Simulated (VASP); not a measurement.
# NaNiO2 (C2/m) in VASP: single point with PBEsol+U

Aim: the single point of NaNiO2 with PBEsol+U.

Everything below comes from runs of VASP 6.6.1. Logs are shortened: lines on timing, memory, paths and dates and some standing lists are left out, and cuts for length are marked.

## Step 1: The cell of the first run

The structure is monoclinic, space group C2/m (No. 12). Conventional cell: a = 5.330 Å, b = 2.860 Å, c = 5.590 Å, α = 90.00°, β = 110.50°, γ = 90.00°. Na (site symmetry 2/m) has 6 O at 2.29 to 2.34 Å and 2 Na at 2.86 Å within 3.0 Å. Within 2.6 Å of Ni (site symmetry 2/m) lie 6 O at 1.95 to 2.17 Å. Within 2.6 Å of O (site symmetry m) lie 3 Ni at 1.95 to 2.17 Å and 3 Na at 2.29 to 2.34 Å.

## Step 2: Single point, PBEsol+U, collinear spin, antiferromagnetic start

Input file INCAR:

```
SYSTEM = NaNiO2
  PREC = Accurate
  ENCUT = 520
  EDIFF = 1E-6
  ISMEAR = -1
  SIGMA = 0.05
  LREAL = .False.
  LASPH = .True.
  NELM = 150
  ALGO = Normal
  ISIF = 2
  LWAVE = .False.
  LCHARG = .False.
  ISPIN = 2
  MAGMOM = 0 0 2 -2 0 0 0 0
  LORBIT = 11
  LMAXMIX = 4
  LDAU = .True.
  LDAUTYPE = 2
  LDAUL = -1 2 -1
  LDAUU = 0 6 0
  LDAUJ = 0 0 0
  LDAUPRINT = 1
  GGA = PS
  NBANDS = 43
```

Input file KPOINTS:

```
Automatic mesh
0
Gamma
  7 7 7
  0 0 0
```

Input file POSCAR:

```
NaNiO2
1.0
    5.3300000000     -2.8600000000      0.0000000000
    5.3300000000      0.0000000000      0.0000000000
    0.7073407388     -1.4300000000      5.2359975379
Na Ni O
2 2 4
Direct
    0.7500000000      0.5000000000      0.5000000000
    0.2500000000      0.5000000000      0.5000000000
    0.0000000000      0.0000000000      0.0000000000
    0.5000000000      0.0000000000      0.0000000000
    0.6025000000      0.2780000000      0.7950000000
    0.1025000000      0.2780000000      0.7950000000
    0.8975000000      0.7220000000      0.2050000000
    0.3975000000      0.7220000000      0.2050000000
```

Potentials or basis: VASP PAW PBE potentials, release 64 (Na_pv, Ni, O).

Command:

```
$ cat potpaw_PBE.64/Na_pv/POTCAR potpaw_PBE.64/Ni/POTCAR potpaw_PBE.64/O/POTCAR > POTCAR
$ mpirun -np 1 vasp_std > vasp.out
```

OUTCAR:

```text
SYSTEM = NaNiO2
   PREC = Accurate
   ENCUT = 520
   EDIFF = 1E-6
   ISMEAR = -1
   LREAL = .False.
   LASPH = .True.
   NELM = 150
   ISIF = 2
   ISPIN = 2
   LORBIT = 11
   GGA = PS

 ion  position               nearest neighbor table
   1  0.750  0.500  0.500-   8 2.29   6 2.29   8 2.29   6 2.29   5 2.34   7 2.34
   2  0.250  0.500  0.500-   7 2.29   5 2.29   7 2.29   5 2.29   8 2.34   6 2.34
   3  0.000  0.000  0.000-   5 1.95   5 1.95   8 1.95   8 1.95   6 2.17   7 2.17   4 3.02   4 3.02
                             4 3.02   4 3.02
   4  0.500  0.000  0.000-   6 1.95   6 1.95   7 1.95   7 1.95   8 2.17   5 2.17   3 3.02   3 3.02
                             3 3.02   3 3.02
   5  0.602  0.278  0.795-   3 1.95   3 1.95   4 2.17   2 2.29   2 2.29   1 2.34
   6  0.102  0.278  0.795-   4 1.95   4 1.95   3 2.17   1 2.29   1 2.29   2 2.34
   7  0.898  0.722  0.205-   4 1.95   4 1.95   3 2.17   2 2.29   2 2.29   1 2.34
   8  0.398  0.722  0.205-   3 1.95   3 1.95   4 2.17   1 2.29   1 2.29   2 2.34
[... 9 lines left out ...]
 A1 = (  -0.7073407388,  -1.4300000000,  -5.2359975379)
 A2 = (  -0.7073407388,   1.4300000000,  -5.2359975379)
 A3 = (   5.3300000000,   0.0000000000,   0.0000000000)

Analysis of symmetry for initial positions (statically):
=====================================================================
 Subroutine PRICEL returns following result:

  LATTYP: Found a base centered monoclinic cell.
 ALAT       =     5.3300000000
 B/A-ratio  =     0.5365853659
 C/A-ratio  =     1.0487804878
 COS(beta)  =    -0.3502073813
[... 12 lines left out ...]
 Subroutine GETGRP returns: Found  4 space group operations
 (whereof  4 operations were pure point group operations)
 out of a pool of  4 trial point group operations.

The static configuration has the point symmetry C_2h.

Analysis of symmetry for dynamics (positions and initial velocities):
=====================================================================
 Subroutine PRICEL returns following result:

  LATTYP: Found a base centered monoclinic cell.
 ALAT       =     5.3300000000
 B/A-ratio  =     0.5365853659
 C/A-ratio  =     1.0487804878
 COS(beta)  =    -0.3502073813
[... 12 lines left out ...]
 Subroutine GETGRP returns: Found  4 space group operations
 (whereof  4 operations were pure point group operations)
 out of a pool of  4 trial point group operations.

The dynamic configuration has the point symmetry C_2h.

Analysis of structural, dynamic, and magnetic symmetry:
=====================================================================
 Subroutine PRICEL returns following result:

  LATTYP: Found a base centered monoclinic cell.
 ALAT       =     5.3300000000
 B/A-ratio  =     0.5365853659
 C/A-ratio  =     1.0487804878
 COS(beta)  =    -0.3502073813
[... 12 lines left out ...]
 Subroutine GETGRP returns: Found  4 space group operations
 (whereof  4 operations were pure point group operations)
 out of a pool of  4 trial point group operations.

The overall configuration has the point symmetry C_2h.

 Subroutine INISYM returns: Found  4 space group operations
 (whereof  4 operations are pure point group operations),
 and found     2 'primitive' translations

----------------------------------------------------------------------------------------

                                     Primitive cell

  volume of cell :      39.9082

  direct lattice vectors                    reciprocal lattice vectors
     2.665000000 -1.430000000  0.000000000     0.187617261 -0.349650350  0.070147219
     2.665000000  1.430000000  0.000000000     0.187617261  0.349650350  0.070147219
    -1.957659261  0.000000000  5.235997538     0.000000000  0.000000000  0.190985575

  length of vectors
     3.024421432  3.024421432  5.590000000     0.402959348  0.402959348  0.190985575

  position of ions in fractional coordinates (direct lattice)
     0.500000000  0.500000000  0.500000000
     0.000000000  0.000000000  0.000000000
     0.278000000  0.278000000  0.795000000
     0.722000000  0.722000000  0.205000000

  ion indices of the primitive-cell ions
   primitive index   ion index
                 1           1
                 2           3
                 3           5
                 4           7
[... 115 lines left out ...]

atom =   3  type =  2  l = 2

 onsite density matrix

spin component  1

  0.8935 -0.1303  0.0000 -0.0000  0.0000
 -0.1303  0.8002  0.0000 -0.0000  0.0000
  0.0000  0.0000  0.9870  0.0048  0.0017
 -0.0000 -0.0000  0.0048  1.0143 -0.0226
  0.0000  0.0000  0.0017 -0.0226  1.0109

spin component  2

  0.7923 -0.2825 -0.0000  0.0000  0.0000
 -0.2825  0.5650  0.0000 -0.0000  0.0000
 -0.0000  0.0000  0.9803 -0.0358  0.0346
  0.0000 -0.0000 -0.0358  0.5213  0.3739
  0.0000  0.0000  0.0346  0.3739  0.6870

 occupancies and eigenvectors

  o =  0.2179  v =  0.0000  0.0000  0.0000  0.0000  0.0000  0.0000  0.0000 -0.0649 -0.7779  0.6250      0.0000  0.0000  0.0000  0.0000  0.0000  0.0000  0.0000  0.0000  0.0000  0.0000
  o =  0.3742  v =  0.0000  0.0000  0.0000  0.0000  0.0000  0.5598  0.8286  0.0000 -0.0000 -0.0000      0.0000  0.0000  0.0000  0.0000  0.0000  0.0000  0.0000  0.0000  0.0000  0.0000
  o =  0.7085  v =  0.5757  0.8177 -0.0000  0.0000 -0.0000  0.0000  0.0000  0.0000  0.0000  0.0000      0.0000  0.0000  0.0000  0.0000  0.0000  0.0000  0.0000  0.0000  0.0000  0.0000
  o =  0.9804  v =  0.0000  0.0000  0.0000  0.0000  0.0000  0.0000  0.0000 -0.8246  0.3945  0.4054      0.0000  0.0000  0.0000  0.0000  0.0000  0.0000  0.0000  0.0000  0.0000  0.0000
  o =  0.9832  v =  0.0000  0.0000  0.0000  0.0000  0.0000 -0.8286  0.5598  0.0000 -0.0000 -0.0000      0.0000  0.0000  0.0000  0.0000  0.0000  0.0000  0.0000  0.0000  0.0000  0.0000
  o =  0.9837  v =  0.0000  0.0000  0.8119 -0.4232 -0.4022  0.0000  0.0000  0.0000  0.0000  0.0000      0.0000  0.0000  0.0000  0.0000  0.0000  0.0000  0.0000  0.0000  0.0000  0.0000
  o =  0.9852  v = -0.8177  0.5757 -0.0000  0.0000 -0.0000  0.0000  0.0000  0.0000  0.0000  0.0000      0.0000  0.0000  0.0000  0.0000  0.0000  0.0000  0.0000  0.0000  0.0000  0.0000
  o =  0.9903  v =  0.0000  0.0000  0.0000  0.0000  0.0000  0.0000 -0.0000 -0.5620 -0.4890 -0.6671      0.0000  0.0000  0.0000  0.0000  0.0000  0.0000  0.0000  0.0000  0.0000  0.0000
  o =  0.9931  v =  0.0000  0.0000  0.5817  0.5287  0.6181  0.0000  0.0000  0.0000  0.0000  0.0000      0.0000  0.0000  0.0000  0.0000  0.0000  0.0000  0.0000  0.0000  0.0000  0.0000
  o =  1.0354  v =  0.0000  0.0000 -0.0489 -0.7358  0.6754  0.0000  0.0000  0.0000  0.0000  0.0000      0.0000  0.0000  0.0000  0.0000  0.0000  0.0000  0.0000  0.0000  0.0000  0.0000

atom =   4  type =  2  l = 2

 onsite density matrix

spin component  1

  0.7923 -0.2825 -0.0000  0.0000  0.0000
 -0.2825  0.5650  0.0000 -0.0000 -0.0000
 -0.0000  0.0000  0.9803 -0.0358  0.0346
  0.0000 -0.0000 -0.0358  0.5213  0.3739
  0.0000 -0.0000  0.0346  0.3739  0.6870

spin component  2

  0.8935 -0.1303  0.0000 -0.0000  0.0000
 -0.1303  0.8002 -0.0000 -0.0000  0.0000
  0.0000 -0.0000  0.9870  0.0048  0.0017
 -0.0000 -0.0000  0.0048  1.0143 -0.0226
  0.0000  0.0000  0.0017 -0.0226  1.0109

 occupancies and eigenvectors

  o =  0.2179  v =  0.0000  0.0000 -0.0649 -0.7779  0.6250  0.0000  0.0000  0.0000  0.0000  0.0000      0.0000  0.0000  0.0000  0.0000  0.0000  0.0000  0.0000  0.0000  0.0000  0.0000
  o =  0.3742  v =  0.5598  0.8286  0.0000 -0.0000 -0.0000  0.0000  0.0000  0.0000  0.0000  0.0000      0.0000  0.0000  0.0000  0.0000  0.0000  0.0000  0.0000  0.0000  0.0000  0.0000
  o =  0.7085  v =  0.0000  0.0000  0.0000  0.0000  0.0000  0.5757  0.8177 -0.0000  0.0000 -0.0000      0.0000  0.0000  0.0000  0.0000  0.0000  0.0000  0.0000  0.0000  0.0000  0.0000
  o =  0.9804  v =  0.0000  0.0000 -0.8246  0.3945  0.4054  0.0000  0.0000  0.0000  0.0000  0.0000      0.0000  0.0000  0.0000  0.0000  0.0000  0.0000  0.0000  0.0000  0.0000  0.0000
  o =  0.9832  v = -0.8286  0.5598  0.0000 -0.0000 -0.0000  0.0000  0.0000  0.0000  0.0000  0.0000      0.0000  0.0000  0.0000  0.0000  0.0000  0.0000  0.0000  0.0000  0.0000  0.0000
  o =  0.9837  v =  0.0000  0.0000  0.0000  0.0000  0.0000  0.0000 -0.0000 -0.8119  0.4232  0.4022      0.0000  0.0000  0.0000  0.0000  0.0000  0.0000  0.0000  0.0000  0.0000  0.0000
  o =  0.9852  v =  0.0000  0.0000  0.0000  0.0000  0.0000 -0.8177  0.5757 -0.0000  0.0000 -0.0000      0.0000  0.0000  0.0000  0.0000  0.0000  0.0000  0.0000  0.0000  0.0000  0.0000
  o =  0.9903  v =  0.0000 -0.0000 -0.5620 -0.4890 -0.6671  0.0000  0.0000  0.0000  0.0000  0.0000      0.0000  0.0000  0.0000  0.0000  0.0000  0.0000  0.0000  0.0000  0.0000  0.0000
  o =  0.9931  v =  0.0000  0.0000  0.0000  0.0000  0.0000  0.0000 -0.0000 -0.5817 -0.5287 -0.6181      0.0000  0.0000  0.0000  0.0000  0.0000  0.0000  0.0000  0.0000  0.0000  0.0000
  o =  1.0354  v =  0.0000  0.0000  0.0000  0.0000  0.0000  0.0000  0.0000 -0.0489 -0.7358  0.6754      0.0000  0.0000  0.0000  0.0000  0.0000  0.0000  0.0000  0.0000  0.0000  0.0000

 number of electron      57.9999974 magnetization       0.0000000

 Free energy of the ion-electron system (eV)
  ---------------------------------------------------
  ext. energy  EPLUGINS =         0.00000000
  ---------------------------------------------------
  free energy    TOTEN  =       -39.94832108 eV

  energy without entropy =      -39.94751589  energy(sigma->0) =      -39.94791849

 E-fermi :   3.7251     XC(G=0): -11.4665

 val. band max:        3.5296321778   @ k =   0.0000   0.0000   0.4286
 cond. band min:       3.9686185333   @ k =   0.1429   0.4286   0.2857
 fundamental gap:      0.4389863555
 Fermi energy:         3.7250940307

 spin component 1

 k-point     1 :       0.0000    0.0000    0.0000
  band No.  band energies     occupation
      1     -17.9369      1.00000
      2     -17.8231      1.00000
      3     -17.6848      1.00000
      4     -17.6695      1.00000
      5     -17.6297      1.00000
      6     -17.6272      1.00000
[... 2105 lines left out ...]
     40      16.9381      0.00000
     41      17.2731      0.00000

 [... further k-points ...]

 [bands above 41 left out]

------------------------ aborting loop because EDIFF is reached ----------------------------------------

  FORCE on cell =-STRESS in cart. coord.  units (eV):
  Direction    XX          YY          ZZ          XY          YZ          ZX
  --------------------------------------------------------------------------------------
  -------------------------------------------------------------------------------------
  Total       -3.1859322     -4.5210608     -3.7219597      0.0000000      0.0000000     -1.4642288
  in kB      -63.9520445    -90.7524281    -74.7118635      0.0000000      0.0000000    -29.3918455
  external PRESSURE =     -76.4721120 kB  Pullay stress =       0.0000000 kB

 VOLUME and BASIS-vectors are now :
 -----------------------------------------------------------------------------
  energy-cutoff  :      520.00
  volume of cell :       79.82
      direct lattice vectors                 reciprocal lattice vectors
     5.330000000 -2.860000000  0.000000000     0.000000000 -0.349650350 -0.095492787
     5.330000000  0.000000000  0.000000000     0.187617261  0.349650350  0.070147219
     0.707340739 -1.430000000  5.235997538     0.000000000  0.000000000  0.190985575

 POSITION                                       TOTAL-FORCE (eV/Angst)
 -----------------------------------------------------------------------------------
      7.01617     -2.86000      2.61800        -0.000000     -0.000000      0.000000
      4.35117     -1.43000      2.61800        -0.000000     -0.000000      0.000000
      0.00000      0.00000      0.00000        -0.000000      0.000000      0.000000
      2.66500     -1.43000      0.00000        -0.000000     -0.000000      0.000000
      5.25540     -2.86000      4.16262         0.423376     -0.000000      1.136687
      2.59040     -1.43000      4.16262         0.423376     -0.000000      1.136687
      8.77694     -2.86000      1.07338        -0.423376      0.000000     -1.136687
      6.11194     -1.43000      1.07338        -0.423376      0.000000     -1.136687
 -----------------------------------------------------------------------------------
    total drift:                                0.000000      0.000000      0.000000

  FREE ENERGIE OF THE ION-ELECTRON SYSTEM (eV)
  ---------------------------------------------------
  free  energy   TOTEN  =       -39.9483210771 eV

  energy  without entropy=      -39.9475158949  energy(sigma->0) =      -39.94791849

 total charge

# of ion       s       p       d       tot
------------------------------------------
    1        0.072   6.014   0.000   6.086
    2        0.072   6.014   0.000   6.086
    3        0.408   0.557   8.222   9.187
    4        0.408   0.557   8.222   9.187
    5        1.558   3.385   0.000   4.942
    6        1.558   3.385   0.000   4.942
    7        1.558   3.385   0.000   4.942
    8        1.558   3.385   0.000   4.942
--------------------------------------------------
tot          7.190  26.681  16.444  50.315

 magnetization (x)

# of ion       s       p       d       tot
------------------------------------------
    1        0.000   0.000   0.000   0.000
    2        0.000   0.000   0.000   0.000
    3        0.011   0.007   1.159   1.177
    4       -0.011  -0.007  -1.159  -1.177
    5       -0.003  -0.174   0.000  -0.177
    6        0.003   0.174   0.000   0.177
    7        0.003   0.174   0.000   0.177
    8       -0.003  -0.174   0.000  -0.177
--------------------------------------------------
tot          0.000   0.000   0.000   0.000
```

Run time: 11 min. Hardware: 1 thread of Intel Xeon 6975P-C (Granite Rapids), shared host; peak memory 0.67 GiB.

Results:

```
Free energy                                           : -39.9483 eV
Pressure                                              : -7.6 GPa
Largest force                                         : 1.213 eV/Å
Band gap on the k mesh                                : 0.44 eV
Net moment                                            : 0.00 μB per cell
Site moments                                          : Na +0.00; Ni +1.18, -1.18; O -0.18, +0.18 μB
Valence electrons inside the program's atomic spheres : Na 6.09; Ni 9.19; O 4.94
```

Forces in eV/Å, atoms in the order of the input:
```
Na   0.000  0.000  0.000
Na   0.000  0.000  0.000
Ni   0.000  0.000  0.000
Ni   0.000  0.000  0.000
O    0.423  0.000  1.137
O    0.423  0.000  1.137
O   -0.423  0.000 -1.137
O   -0.423  0.000 -1.137
```

Eigenvalues of the final occupation matrices:
| site | spin | trace | eigenvalues |
| --- | --- | --- | --- |
| site 3 d | 1 | 4.71 | 0.71 0.98 0.99 0.99 1.04 |
| site 3 d | 2 | 3.55 | 0.22 0.37 0.98 0.98 0.99 |
| site 4 d | 1 | 3.55 | 0.22 0.37 0.98 0.98 0.99 |
| site 4 d | 2 | 4.71 | 0.71 0.98 0.99 0.99 1.04 |

Caveat: the PAW data sets were made with another functional, which shifts forces and pressure a little.
